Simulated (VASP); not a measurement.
## O: single point with PBE

The system is O.

```
O
1.0
     0.00000    2.10755    3.34485
     1.47835    0.00000    3.34485
     1.47835    2.10755    0.00000
O
2
Cartesian
  1.4784 2.1075 0.5827
  1.4784 2.1075 6.1070
```

```
Program             : VASP 6.6.1
Task                : single point
Functional          : PBE
Potentials or basis : VASP PAW PBE potentials, release 64 (O)
Cutoff              : 600 eV
k mesh              : 1 × 7 × 6
Occupations         : fermi-dirac, width 0.31 eV
Spin                : no spin polarisation
```

```
Pressure               : 18.5 GPa
Largest force          : 5.772 eV/Å
Band gap on the k mesh : zero (bands 6 and 7 overlap by 1.00 eV)
```

Forces on the atoms (eV/Å):
```
O    0.001 -0.320  5.764
O   -0.001  0.320 -5.764
```

Stress tensor (GPa, compression positive):
```
-0.58 -0.06  0.00
-0.06 -2.76 -1.87
 0.00 -1.87 58.91
```

Levels at points of the mesh, in eV from the Fermi level:
```csv
k point,band 4,band 5,band 6,band 7,band 8,band 9
"(0.00, 0.00, 0.00)",-6.59,-6.21,0.62,1.24,9.46,12.22
"(0.00, 0.00, 0.50)",-7.76,-6.60,-1.31,0.97,10.77,14.02
```

Run time: 4.7 s on 1 thread of AMD EPYC 9R45 96-Core Processor (Zen 5), on a shared host, peak memory 0.12 GiB.

Caveat: the k points lie up to 1.60 Å⁻¹ apart, too coarse for converged energies and pressures of a metal; the standard files for N, O and F lose accuracy on very short bonds; spin is off for a triplet molecule; so wide a smearing shifts energies and pressures; this functional lacks dispersion, which holds the molecules together, so the pressure and a relaxed volume are unreliable; forces of over 1 eV/Å act on the atoms, so gaps and moduli don't describe the material at rest.
